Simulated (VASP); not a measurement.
# A VASP study of Sn (PBE + D3(BJ)): structure first, properties next, part 4 of 4

How well does PBE + D3(BJ) reproduce what experiment finds for Sn? The cell is relaxed first, and properties follow on it. The start is a cell from a database of measured crystal structures.

VASP 6.6.1; PBE with D3(BJ); plane waves and PAW (Sn_d).

Still holding for the runs below: The k-mesh is coarse for a metal.

So far. Step 5 (Density of states (PBE + D3(BJ))): The finer mesh and the other smearing move the Fermi level by +0.05 eV from the 8×8×8 run, a small shift, which tests the Fermi level alone. Of the states within 0.3 eV of the Fermi level, the largest shares in the PAW spheres are Sn p 42 % and Sn s 10 %. The rest lies in smaller channels or between the spheres. The relaxed cell has a = 5.797, c = 3.236 Å (conventional setting).

The database entry behind the starting cell differs from later determinations by our own check (about 0.15 % long, nanocrystals), so it need not match the best structure at ambient conditions.

## Step 8: Electric field gradients (PBE + D3(BJ))

Field gradients probe how far the charge around each nucleus departs from cubic symmetry; LASPH keeps the non-spherical terms inside the spheres.

Contents of INCAR:

```
SYSTEM = Sn
PREC = Accurate
ENCUT = 400
EDIFF = 1E-07
NELM = 100
ISMEAR = 1
SIGMA = 0.2
LREAL = .FALSE.
ALGO = Normal
GGA = PE
IVDW = 12
NBANDS = 20
LORBIT = 11
LWAVE = .FALSE.
LCHARG = .FALSE.
KPAR = 2
LEFG = .TRUE.
LASPH = .TRUE.
```

Contents of POSCAR:

```
Sn
1.0
   -2.8984441621      2.8984441621      1.6181218377
    2.8984441621     -2.8984441621      1.6181218377
    2.8984441621      2.8984441621     -1.6181218377
Sn
2
Direct
    0.0000000000      0.0000000000      0.0000000000
    0.7500000000      0.2500000000      0.5000000000
```

Contents of KPOINTS:

```
Automatic mesh
0
Gamma
8 8 8
0 0 0
```

The projector-augmented-wave data sets are Sn_d (PBE family, release 64).

Launch:

```console
$ mpirun -np 2 vasp_std
```

What it wrote:

```text
[... set-up lines as in an earlier step ...]
 entering main loop
       N       E                     dE             d eps       ncg     rms          rms(c)
[... 1 cycle as in an earlier step ...]
DAV:   2     0.118979854539E+02   -0.18849E+03   -0.18542E+03  2376   0.411E+02
DAV:   3    -0.702990660862E+01   -0.18928E+02   -0.18829E+02  2680   0.128E+02
DAV:   4    -0.758098839656E+01   -0.55108E+00   -0.55082E+00  2668   0.246E+01
DAV:   5    -0.760323052344E+01   -0.22242E-01   -0.22242E-01  3276   0.453E+00    0.240E+00
DAV:   6    -0.758673098386E+01    0.16500E-01   -0.32270E-02  3220   0.262E+00    0.134E+00
DAV:   7    -0.758240408573E+01    0.43269E-02   -0.19793E-02  3188   0.205E+00    0.166E-01
DAV:   8    -0.758235136780E+01    0.52718E-04   -0.21531E-03  2856   0.625E-01    0.358E-02
DAV:   9    -0.758235736609E+01   -0.59983E-05   -0.64088E-05  3180   0.780E-02    0.130E-02
DAV:  10    -0.758235646232E+01    0.90376E-06   -0.79747E-06  3008   0.355E-02    0.176E-03
DAV:  11    -0.758235648645E+01   -0.24129E-07   -0.45098E-07  2688   0.820E-03
ion   1
     0.0000000     0.0000000     0.0000000     0.3396780    -0.0000000     0.0000000
     0.0000571     0.0000000     0.0000000     0.3396780    -0.0000000     0.0000000
     0.0000787     0.0000000     0.0000000     0.3396780    -0.0000000     0.0000000
     0.0001083     0.0000000     0.0000000     0.3396780    -0.0000000     0.0000000
     0.0001492     0.0000000     0.0000000     0.3396780    -0.0000000     0.0000000

     0.0000000     0.0000000    -0.0000000   -29.8929496    -0.0000000     0.0000000
     0.0000571     0.0000000    -0.0000000   -29.8863292    -0.0000000     0.0000000
     0.0000787     0.0000000    -0.0000000   -29.8827482    -0.0000000     0.0000000
     0.0001083     0.0000000    -0.0000000   -29.8770145    -0.0000000     0.0000000
     0.0001492     0.0000000    -0.0000000   -29.8678715    -0.0000000     0.0000000

ion   2
     0.0000000     0.0000000     0.0000000     0.3396780    -0.0000000    -0.0000000
     0.0000571     0.0000000     0.0000000     0.3396780    -0.0000000    -0.0000000
     0.0000787     0.0000000     0.0000000     0.3396780    -0.0000000    -0.0000000
     0.0001083     0.0000000     0.0000000     0.3396780    -0.0000000    -0.0000000
     0.0001492     0.0000000     0.0000000     0.3396780    -0.0000000    -0.0000000

     0.0000000     0.0000000    -0.0000000   -29.8929496     0.0000000    -0.0000000
     0.0000571     0.0000000    -0.0000000   -29.8863292     0.0000000    -0.0000000
     0.0000787     0.0000000    -0.0000000   -29.8827482     0.0000000    -0.0000000
     0.0001083     0.0000000    -0.0000000   -29.8770145     0.0000000    -0.0000000
     0.0001492     0.0000000    -0.0000000   -29.8678715     0.0000000    -0.0000000

   1 F= -.83601949E+01 E0= -.83607013E+01  d E =0.151905E-02
```

Elapsed: 10 s, on 2 MPI ranks of Intel Xeon 6975P-C (Granite Rapids), shared host; peak memory 0.36 GiB; 19 s of CPU time.

OUTCAR, selected parts (step 8):

```text
   NELECT =      28.0000    total number of electrons

 E-fermi :   7.9164

 k-point     1 :       0.0000    0.0000    0.0000
  band No.  band energies     occupation
    ...
     10     -13.2030      2.00000
     11      -3.1669      2.00000
     12       4.5629      2.00000
     13       6.0685      2.00000
     14       6.0685      2.00000
     15      11.0145     -0.00000
     16      14.3615      0.00000
     17      14.3615      0.00000
     18      14.4256      0.00000
     19      14.5190      0.00000
    ...

 Edisp (eV)   -0.77784

  Total      -0.00350    -0.00350     0.01487     0.00000     0.00000     0.00000
  in kB      -0.10312    -0.10312     0.43825     0.00000     0.00000     0.00000
  external pressure =        0.08 kB  Pullay stress =        0.00 kB

  FREE ENERGIE OF THE ION-ELECTRON SYSTEM (eV)
  ---------------------------------------------------
  free  energy   TOTEN  =        -8.3601949256 eV

  energy  without entropy=       -8.3617139774  energy(sigma->0) =       -8.36070128

 Electric field gradients after diagonalization (V/A^2)
 (convention: |V_zz| > |V_xx| > |V_yy|)
----------------------------------------------------------------------
 ion       V_xx      V_yy      V_zz     asymmetry (V_yy - V_xx)/ V_zz
----------------------------------------------------------------------
   1     -18.708   -18.704    37.411       0.000
   2     -18.708   -18.704    37.411       0.000
----------------------------------------------------------------------

[... 11 parts as in an earlier step ...]

[... 7 further parts left out ...]
```

This step gave:

```yaml
bands: 20
irreducible_k_points: 59
free_energy_toten: -8.360 eV
energy_at_zero_smearing: -8.361 eV
fermi_energy: 7.916 eV
pressure: 0.007734 GPa
```

Electric field gradients, by row:

```csv
atom,Vxx (V/Å²),Vyy (V/Å²),Vzz (V/Å²),asymmetry
Sn1,-18.71,-18.7,37.41,0
Sn2,-18.71,-18.7,37.41,0
```

The largest gradient, 37.41 V/Å², sits on Sn1 and like sites; the stable nuclei of Sn have no quadrupole moment in their ground state, so NMR and NQR don't see it.

## Step 9: What came out

- relaxed volume: 27.19 Å³/atom
- relaxed conventional cell a, b, c: 5.797, 5.797, 3.236 Å
- space group after relaxing, within 0.02 Å: I4_1/amd (No. 141)
- band gap: none, a metal
- DOS at the Fermi level: 0.927 states/eV/cell
- highest zone-centre mode: 138 cm⁻¹
- largest field gradient Vzz: 37.41 V/Å² on Sn1

With PBE + D3(BJ), Sn relaxes to 27.19 Å³/atom in space group I4_1/amd (held by the symmetry of the run) and comes out as a metal. Against the listed cell the volume lies +0.1 % (a -0.7 %, c +1.5 %). Band structure (PBE + D3(BJ)): Of the bands kept, 4 cross the Fermi level on this path. Zone-centre phonons (PBE + D3(BJ)): The highest mode in this list at Γ lies at 137.8 cm⁻¹. Spin-orbit coupling is left out, and with elements this heavy it would split and shift bands near the Fermi level. The k-sampling is coarse for a metal, so the Fermi level, pressures and the shape of the cell carry errors. Modes at Γ alone can't show that the crystal is stable at other wave vectors. No search among competing phases was made. All values are for a static lattice at zero temperature.

Computed beside measured:

| quantity | measured | PBE with D3(BJ) |
| --- | --- | --- |
| lattice constant c (Å) | 3.182 | 3.236 (+1.7 %) |

Measured values from arxiv:1310.3080 (2013).

How well it matches: The lattice constant c is off by +1.7 %: fair agreement. The grades are ours: good and fair within 0.8 and 2 % for the lattice constant c. For lattice constants the calculation has a static lattice, without zero-point motion or thermal expansion. As a rule both would widen the computed cell, so the excess over experiment is if anything larger than shown.

[Lines on the potential files, build, host, timing and source positions are cut from VASP's logs without a mark.]

[Logs are printed without paths, hosts, clocks, repeated set-up lines and the standing remarks that a program may print on its own settings, such as how far it seeks lower states.]

[Hosts, paths, dates, database ids (printed as entryN), source tags and the programs' standing remarks are cut or masked in the printed files.]

[A measured line is paired with the nearest computed mode of its activity, which favours agreement.]

[In band tables of VASP the shares of atoms and orbitals are scaled to a sum of 1 inside the atoms' spheres.]
